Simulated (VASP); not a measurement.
**What goes wrong when CoTe is relaxed with a bad input**

Aim: see how common mistakes in a VASP relaxation show up, on CoTe. The starting structure is a measured crystal structure from the Crystallography Open Database. The first relaxation on each setting starts from this cell expanded by 3 % in volume.

Method: Kohn-Sham DFT with plane waves and PAW; PBEsol, in VASP 6.6.1.

The database entry behind the starting cell differs from later determinations by our own check (0.1 to 0.3 % short, probably kX units), so it need not match the best structure at ambient conditions.

**1. The starting structure**

Symmetry: P6_3/mmc, No. 194, hexagonal system. The conventional cell has a = 3.886 Å, b = 3.886 Å, c = 5.360 Å, α = 90.00°, β = 90.00°, γ = 120.00°. Nearest to Te lie 6 Co at 2.61 Å. Nearest to Co lie 6 Te at 2.61 Å and 2 Co at 2.68 Å. Farther neighbours and most contacts between anions are not listed.

As a file:

```xyz
4
Lattice="3.8860 0.0000 0.0000 -1.9430 3.3654 0.0000 0.0000 0.0000 5.3600" Properties=species:S:1:pos:R:3 pbc="T T T"
Te    1.9430    1.1218    4.0200
Te    0.0000    2.2436    1.3400
Co    0.0000    0.0000    2.6800
Co    0.0000    0.0000    0.0000
```

**2. Reference relaxation**

This run starts from the cell of an earlier relaxation, which isn't shown; the restart sets up the plane waves anew.

INCAR

```
SYSTEM = CoTe
PREC = Accurate
ENCUT = 450
EDIFF = 1E-06
NELM = 100
ISMEAR = 1
SIGMA = 0.15
LREAL = .FALSE.
ALGO = Normal
GGA = PS
NBANDS = 23
ISPIN = 2
MAGMOM = 0 0 2 -2
LMAXMIX = 4
LORBIT = 11
LWAVE = .FALSE.
LCHARG = .FALSE.
KPAR = 4
IBRION = 2
NSW = 50
ISIF = 3
EDIFFG = -0.004
```

POSCAR

```
CoTe
1.0
    3.8519281290      0.0000000000      0.0000000000
   -1.9259640646      3.3358676133      0.0000000000
    0.0000000000      0.0000000000      5.1984710027
Te Co
2 2
Direct
    0.6666666667      0.3333333333      0.7500000000
    0.3333333333      0.6666666667      0.2500000000
    0.0000000000      0.0000000000      0.5000000000
    0.0000000000      0.0000000000      0.0000000000
```

KPOINTS

```
Automatic mesh
0
Gamma
10 10 8
0 0 0
```

Potentials, in the order of the species: Te and Co (PBE family, release 64).

Command:

```
> mpirun -np 4 vasp_std
```

The log of the run:

```text
[banner, memory and clock lines left out]
running    4 mpi-ranks, on    1 nodes
 distrk:  each k-point on    1 cores,    4 groups
 distr:  one band on    1 cores,    1 groups

 POSCAR found type information on POSCAR TeCo
 POSCAR found :  2 types and       4 ions
|                                                                             |
|               ----> ADVICE to this user running VASP <----                  |
|                                                                             |
|     You enforced a specific xc type in the INCAR file but a different       |
|     [... a line on the potential file left out ...]
|     I HOPE YOU KNOW WHAT YOU ARE DOING!                                     |
|                                                                             |

 LDA part: xc-table for (Slater+PW92), standard interpolation
 POSCAR, INCAR and KPOINTS ok, starting setup
 FFT: planning ... GRIDC
 FFT: planning ... GRID_SOFT
 FFT: planning ... GRID
 WAVECAR not read
 entering main loop
       N       E                     dE             d eps       ncg     rms          rms(c)
DAV:   1     0.172741769680E+03    0.17274E+03   -0.11202E+04  6440   0.118E+03
DAV:   2    -0.128987010492E+02   -0.18564E+03   -0.17526E+03  6531   0.271E+02
DAV:   3    -0.234649506690E+02   -0.10566E+02   -0.10165E+02  8194   0.779E+01
DAV:   4    -0.237715664134E+02   -0.30662E+00   -0.30624E+00  7967   0.126E+01
DAV:   5    -0.237812240223E+02   -0.96576E-02   -0.96566E-02  9024   0.224E+00    0.173E+01
DAV:   6    -0.260159843914E+02   -0.22348E+01   -0.19419E+01  6999   0.696E+01    0.162E+01
DAV:   7    -0.230441744012E+02    0.29718E+01   -0.11635E+01  7497   0.597E+01    0.586E+00
DAV:   8    -0.230409451892E+02    0.32292E-02   -0.10671E+00  9044   0.922E+00    0.251E+00
DAV:   9    -0.230318111490E+02    0.91340E-02   -0.12607E-01  8480   0.449E+00    0.123E+00
DAV:  10    -0.230321493555E+02   -0.33821E-03   -0.59433E-03  7556   0.656E-01    0.945E-01
DAV:  11    -0.230318461889E+02    0.30317E-03   -0.74164E-03  9782   0.113E+00    0.232E-01
DAV:  12    -0.230318509922E+02   -0.48033E-05   -0.12143E-03 10031   0.456E-01    0.572E-02
DAV:  13    -0.230318581971E+02   -0.72050E-05   -0.85554E-05  9229   0.939E-02    0.511E-02
DAV:  14    -0.230318497429E+02    0.84542E-05   -0.65475E-06  7342   0.305E-02    0.240E-02
DAV:  15    -0.230318488201E+02    0.92277E-06   -0.34974E-06  6116   0.231E-02
   1 F= -.23031849E+02 E0= -.23031980E+02  d E =-.230318E+02  mag=     0.0000
[...]
2 F= -.23031837E+02 E0= -.23031967E+02  d E =0.113565E-04  mag=     0.0000
[...]
3 F= -.23031846E+02 E0= -.23031977E+02  d E =0.257104E-05  mag=    -0.0000
[...]
4 F= -.23031848E+02 E0= -.23031980E+02  d E =0.362565E-06  mag=    -0.0000
[...]
5 F= -.23031849E+02 E0= -.23031981E+02  d E =-.146540E-06  mag=    -0.0000
[...]
6 F= -.23031849E+02 E0= -.23031980E+02  d E =-.427447E-06  mag=    -0.0000
[...]
7 F= -.23031849E+02 E0= -.23031981E+02  d E =-.201439E-06  mag=     0.0000
 curvature:  -0.00 expect dE=-0.252E-07 dE for cont linesearch -0.176E-07
 ZBRENT: bisectioning
 opt :   0.0380  next Energy=   -23.031849 (dE=-0.343E-06)
 bond charge predicted
       N       E                     dE             d eps       ncg     rms          rms(c)
DAV:   1    -0.230318490308E+02    0.94210E-08   -0.15415E-08  3311   0.175E-03    0.572E-04
DAV:   2    -0.230318490518E+02   -0.20907E-07   -0.45123E-08  3283   0.384E-03
   8 F= -.23031849E+02 E0= -.23031980E+02  d E =-.231639E-06  mag=    -0.0000
 curvature:  -0.01 expect dE=-0.821E-08 dE for cont linesearch -0.661E-09
 trial: gam= 0.04875 g(F)=  0.688E-48 g(S)=  0.121E-05 ort = 0.850E-06 (trialstep = 0.808E+00)
 search vector abs. value=  0.131E-05
 reached required accuracy - stopping structural energy minimisation
```

The job ended after 80 s (4 MPI ranks of Intel Xeon Platinum 8488C (Sapphire Rapids), shared host; peak memory 1.1 GiB).

The logs omit lines about the potential files and the build; timing stands in the text.

From OUTCAR (step 2):

```text
ion  position               nearest neighbor table
   1  0.667  0.333  0.750-   3 2.58   4 2.58   3 2.58   4 2.58   3 2.58   4 2.58   2 3.42   2 3.42
                             2 3.42   2 3.42   2 3.42   2 3.42
   2  0.333  0.667  0.250-   3 2.58   4 2.58   3 2.58   4 2.58   3 2.58   4 2.58   1 3.42   1 3.42
                             1 3.42   1 3.42   1 3.42   1 3.42
   3  0.000  0.000  0.500-   1 2.58   2 2.58   1 2.58   2 2.58   1 2.58   2 2.58   4 2.60   4 2.60

  LATTYP: Found a hexagonal cell.
 ALAT       =     3.8519281290
 C/A-ratio  =     1.3495763235

 Subroutine GETGRP returns: Found 24 space group operations
 (whereof 12 operations were pure point group operations)

The static configuration has the point symmetry D_3d.
 The point group associated with its full space group is D_6h.

 Found     70 irreducible k-points:

   k-points           NKPTS =     70   k-points in BZ     NKDIM =     70   number of bands    NBANDS=     23

   dimension x,y,z NGX =    28 NGY =   28 NGZ =   36
   dimension x,y,z NGXF=    56 NGYF=   56 NGZF=   72

   ENCUT  =  450.0 eV  33.07 Ry    5.75 a.u.   6.66  6.66  8.99*2*pi/ulx,y,z

   NELECT =      30.0000    total number of electrons

 k-points in reciprocal lattice and weights: Automatic mesh
   0.00000000  0.00000000  0.00000000       0.001
   0.10000000  0.00000000  0.00000000       0.007
   0.20000000  0.00000000  0.00000000       0.007
   0.30000000  0.00000000  0.00000000       0.007
   0.40000000  0.00000000  0.00000000       0.007
   0.50000000  0.00000000  0.00000000       0.004
   0.10000000  0.10000000  0.00000000       0.007
   0.20000000  0.10000000  0.00000000       0.015
   0.30000000  0.10000000  0.00000000       0.015
[...]
0.40000000  0.20000000  0.50000000       0.007
   0.30000000  0.30000000  0.50000000       0.007

 average (electrostatic) potential at core
       1 -84.1988       2 -84.1988       3 -76.9798       4 -76.9798

 E-fermi :  11.0447

 spin component 1
 k-point     1 :       0.0000    0.0000    0.0000
  band No.  band energies     occupation
    ...
     10       9.3348      1.00000
     11      10.1513      1.00000
     12      10.1513      1.00000
     13      10.3326      1.00000
     14      10.3326      1.00000
     15      11.6366     -0.00000
     16      12.6089     -0.00000
     17      13.2637     -0.00000
     18      13.2868     -0.00000
     19      13.2868     -0.00000
    ...

 k-point     2 :       0.1000    0.0000    0.0000
  band No.  band energies     occupation
    ...
     10       9.3725      1.00000
     11       9.8711      1.00000
     12      10.1691      1.00000
     13      10.3173      1.00000
     14      10.3340      1.00000
     15      11.5848     -0.00000
     16      12.4842     -0.00000
     17      12.7158     -0.00000
     18      13.3048     -0.00000
     19      14.3551      0.00000
    ...

 k-point     3 :       0.2000    0.0000    0.0000
  band No.  band energies     occupation
    ...
     10       9.4745      1.00000
     11       9.6296      1.00000
     12      10.0671      1.00000
     13      10.2844      1.00000
     14      10.3393      1.00000
     15      11.3851     -0.00305
     16      11.8577     -0.00000
     17      12.7713     -0.00000
     18      13.4544     -0.00000
     19      14.7160      0.00000
    ...

 k-point     4 :       0.3000    0.0000    0.0000
  band No.  band energies     occupation
    ...
     11       9.6074      1.00000
     12       9.8401      1.00000
     13      10.2464      1.00000
     14      10.3497      1.00000
     15      10.9077      1.01368
     16      11.3002     -0.01841
     17      12.5760     -0.00000
     18      13.7075     -0.00000
     19      14.5682      0.00000
     20      16.2984      0.00000
    ...

 k-point     5 :       0.4000    0.0000    0.0000
  band No.  band energies     occupation
    ...
     12       9.7199      1.00000
     13      10.1656      1.00000
     14      10.3252      1.00000
     15      10.3637      1.00000
     16      10.9710      0.86543
     17      12.4098     -0.00000
     18      13.9146     -0.00000
     19      14.5364      0.00000
     20      15.6469      0.00000
     21      15.9615      0.00000
    ...

 k-point     6 :       0.5000    0.0000    0.0000
  band No.  band energies     occupation
    ...
     12       9.7638      1.00000
     13       9.9444      1.00000
     14      10.2433      1.00000
     15      10.3712      1.00000
     16      10.8787      1.03295
     17      12.3616     -0.00000
     18      13.9907     -0.00000
     19      14.5737      0.00000
     20      15.3703      0.00000
     21      15.7763      0.00000
    ...

  Total       -0.0045231     -0.0045231      0.0077112      0.0000000     -0.0000000      0.0000000
  in kB       -0.1084870     -0.1084870      0.1849544      0.0000000     -0.0000000      0.0000000
  external PRESSURE =      -0.0106732 kB  Pullay stress =       0.0000000 kB

  energy-cutoff  :      450.00
  volume of cell :       66.80
      direct lattice vectors                 reciprocal lattice vectors
     3.851945341 -0.000000000  0.000000000     0.259609084  0.149885374  0.000000000
    -1.925972671  3.335882520  0.000000000     0.000000000  0.299770749  0.000000000
     0.000000000  0.000000000  5.198520013     0.000000000  0.000000000  0.192362441

 POSITION                                       TOTAL-FORCE (eV/Angst)
 -----------------------------------------------------------------------------------
      1.92597      1.11196      3.89889        -0.000000      0.000000      0.000000
     -0.00000      2.22392      1.29963        -0.000000     -0.000000      0.000000
      0.00000      0.00000      2.59926         0.000000      0.000000      0.000000
      0.00000      0.00000      0.00000         0.000000      0.000000      0.000000
 -----------------------------------------------------------------------------------
    total drift:                               -0.000000      0.000000      0.000000

  FREE ENERGIE OF THE ION-ELECTRON SYSTEM (eV)
  ---------------------------------------------------
  free  energy   TOTEN  =       -23.0318490518 eV

  energy  without entropy=      -23.0322433330  energy(sigma->0) =      -23.03198048

 reached required accuracy - stopping structural energy minimisation

 total charge
# of ion       s       p       d       tot
------------------------------------------
    1        1.351   1.925   0.128   3.404
    2        1.351   1.925   0.128   3.404
    3        0.402   0.459   7.545   8.406
    4        0.402   0.459   7.545   8.406
--------------------------------------------------
tot          3.505   4.768  15.347  23.620

 magnetization (x)
# of ion       s       p       d       tot
------------------------------------------
    1        0.000   0.000   0.000   0.000
    2        0.000   0.000   0.000   0.000
    3       -0.000   0.000   0.000   0.000
    4        0.000  -0.000  -0.000  -0.000
--------------------------------------------------
tot          0.000   0.000   0.000   0.000

[... 1 further part left out ...]
```

CONTCAR:

```
CoTe
   1.00000000000000
     3.8519453413587694   -0.0000000000000005    0.0000000000000000
    -1.9259726707793856    3.3358825196399544    0.0000000000000000
     0.0000000000000000    0.0000000000000000    5.1985200132856022
  Te              Co
     2     2
Direct
     0.6666666667000030    0.3333333332999970    0.7500000000000000
     0.3333333332999970    0.6666666667000030    0.2500000000000000
     0.0000000000000000    0.0000000000000000    0.5000000000000000
     0.0000000000000000    0.0000000000000000    0.0000000000000000
```

The moments of the start collapse, so the state is non-magnetic; other starts or orders were not tried. The PAW data sets were made with PBE, which is usual practice but a small mismatch for other functionals. The run keeps the 24 symmetry operations of its start, so it cannot find a distortion of lower symmetry.

The reference relaxation ends at 16.700 Å³ an atom.

**3. Relaxation with a cutoff far too low**

A slip made on purpose: a cutoff far too low. Against step 2 the input has PREC = Normal and ENCUT = 150 (also changed: NELM).

Edit INCAR of step 2 so:

```diff
@@ -1,6 +1,6 @@
 SYSTEM = CoTe
-PREC = Accurate
-ENCUT = 450
+PREC = Normal
+ENCUT = 150
 EDIFF = 1E-06
-NELM = 100
+NELM = 60
 ISMEAR = 1
```

POSCAR

```
CoTe
1.0
    3.9244777499      0.0000000000      0.0000000000
   -1.9622388750      3.3986974280      0.0000000000
    0.0000000000      0.0000000000      5.4130727585
Te Co
2 2
Direct
    0.6666666667      0.3333333333      0.7500000000
    0.3333333333      0.6666666667      0.2500000000
    0.0000000000      0.0000000000      0.5000000000
    0.0000000000      0.0000000000      0.0000000000
```

KPOINTS is that of step 2.

Command:

```
> mpirun -np 4 vasp_std
```

The log of the run:

```text
[banner, memory and clock lines left out]
running    4 mpi-ranks, on    1 nodes
[...]
[... a notice as in an earlier step ...]

 LDA part: xc-table for (Slater+PW92), standard interpolation
 POSCAR, INCAR and KPOINTS ok, starting setup
[...]
entering main loop
       N       E                     dE             d eps       ncg     rms          rms(c)
DAV:   1     0.533730317358E+02    0.53373E+02   -0.59175E+03  6856   0.419E+02
DAV:   2    -0.186776588951E+02   -0.72051E+02   -0.67597E+02  7738   0.124E+02
DAV:   3    -0.208632617962E+02   -0.21856E+01   -0.21715E+01  7478   0.223E+01
DAV:   4    -0.208771349062E+02   -0.13873E-01   -0.13869E-01  7366   0.189E+00
[...]
DAV:  14    -0.139267670835E+02    0.29105E-05   -0.51163E-06  7037   0.114E-02    0.101E-01
DAV:  15    -0.139267647958E+02    0.22878E-05   -0.12109E-05  7084   0.244E-02    0.658E-02
DAV:  16    -0.139267645236E+02    0.27220E-06   -0.83313E-07  3850   0.551E-03
   1 F= -.13926765E+02 E0= -.13926525E+02  d E =-.139268E+02  mag=     0.0000
[...]
|     EEEEE    RRRRRR   RRRRRR   O     O  RRRRRR       #       #       #      |
|     E        R   R    R   R    O     O  R   R                               |
|     E        R    R   R    R   O     O  R    R      ###     ###     ###     |
|     EEEEEEE  R     R  R     R  OOOOOOO  R     R     ###     ###     ###     |
|                                                                             |
|     Orbital orthonormalization failed in the inversion of matrix            |
|     LAPACK: Routine ZPOTRF failed! kpoint: 1 spin: 1                        |
|                                                                             |
|     Possible solutions for this issue are:                                  |
|     - Please check whether the atoms are too close to each other.           |
|     - Decreasing POTIM might help during relaxations or MDs.                |
|     - Deleting CHGCAR or WAVECAR if incompatible with the structure.        |
|     - Try calculating without symmetrizing (ISYM = 0 or ISYM = -1).         |
|     - As last resort: using a different PAW for some of the atoms.          |
|                                                                             |
|       ---->  I REFUSE TO CONTINUE WITH THIS SICK JOB ... BYE!!! <----       |
|                                                                             |

1
1
1
1
```

It took 9.8 s on 4 MPI ranks.

VASP stopped with this message: “Orbital orthonormalization failed in the inversion of matrix LAPACK: Routine ZPOTRF failed! kpoint: 1 spin: 1”.

**4. Relaxation with the cell held fixed (ISIF = 2)**

A slip made on purpose: the cell held fixed (ISIF = 2). Against step 2 the input has ISIF = 2 (also changed: NELM).

Edit INCAR of step 3 so:

```diff
@@ -1,4 +1,4 @@
 SYSTEM = CoTe
-PREC = Normal
-ENCUT = 150
+PREC = Accurate
+ENCUT = 450
 EDIFF = 1E-06
@@ -20,3 +20,3 @@
 NSW = 50
-ISIF = 3
+ISIF = 2
 EDIFFG = -0.004
```

POSCAR is that of step 3.

KPOINTS is that of step 3.

Command:

```
> mpirun -np 4 vasp_std
```

The log of the run:

```text
[... set-up lines as in an earlier step ...]
 entering main loop
       N       E                     dE             d eps       ncg     rms          rms(c)
DAV:   1     0.169183318733E+03    0.16918E+03   -0.11208E+04  6448   0.116E+03
DAV:   2    -0.129136278796E+02   -0.18210E+03   -0.17195E+03  6580   0.266E+02
DAV:   3    -0.234992190912E+02   -0.10586E+02   -0.10136E+02  8105   0.765E+01
DAV:   4    -0.238173655184E+02   -0.31815E+00   -0.31767E+00  7931   0.128E+01
[...]
DAV:  17    -0.228684901599E+02   -0.25270E-04   -0.69976E-04  9650   0.383E-01    0.107E-02
DAV:  18    -0.228684949074E+02   -0.47475E-05   -0.30869E-05  6643   0.473E-02    0.309E-03
DAV:  19    -0.228684949468E+02   -0.39419E-07   -0.25212E-07  3654   0.592E-03
   1 F= -.22868495E+02 E0= -.22868629E+02  d E =-.228685E+02  mag=     0.0000
[...]
reached required accuracy - stopping structural energy minimisation
```

Wall time 50 s (4 MPI ranks); peak memory 1.2 GiB.

Parts of OUTCAR (step 4):

```text
  Total       -3.5689793     -3.5689793     -4.5458008      0.0000000      0.0000000      0.0000000
  in kB      -79.1983946    -79.1983946   -100.8748139      0.0000000      0.0000000      0.0000000
  external PRESSURE =     -86.4238677 kB  Pullay stress =       0.0000000 kB

 POSITION                                       TOTAL-FORCE (eV/Angst)
 -----------------------------------------------------------------------------------
      1.96224      1.13290      4.05980         0.000000     -0.000000      0.000000
     -0.00000      2.26580      1.35327        -0.000000      0.000000      0.000000
      0.00000      0.00000      2.70654         0.000000      0.000000      0.000000
      0.00000      0.00000      0.00000        -0.000000      0.000000      0.000000
 -----------------------------------------------------------------------------------
    total drift:                               -0.000000      0.000000      0.000000

  FREE ENERGIE OF THE ION-ELECTRON SYSTEM (eV)
  ---------------------------------------------------
  free  energy   TOTEN  =       -22.8684949468 eV

  energy  without entropy=      -22.8688978421  energy(sigma->0) =      -22.86862925

[... 3 parts as in an earlier step ...]

[... 2 further parts left out ...]
[key lines of the parts left out:]
E-fermi :   9.8067
```

With the cell held fixed (ISIF = 2) the cell ends at 18.050 Å³ an atom, +8.09 % from the reference.

(Continued in part 2 of 2.)

[Lines on the potential files, build, host, timing and source positions are cut from VASP's logs without a mark.]

[Logs are printed without paths, hosts, clocks, repeated set-up lines and the standing remarks that a program may print on its own settings, such as how far it seeks lower states.]

[Hosts, paths, dates, database ids (printed as entryN), source tags and the programs' standing remarks are cut or masked in the printed files.]
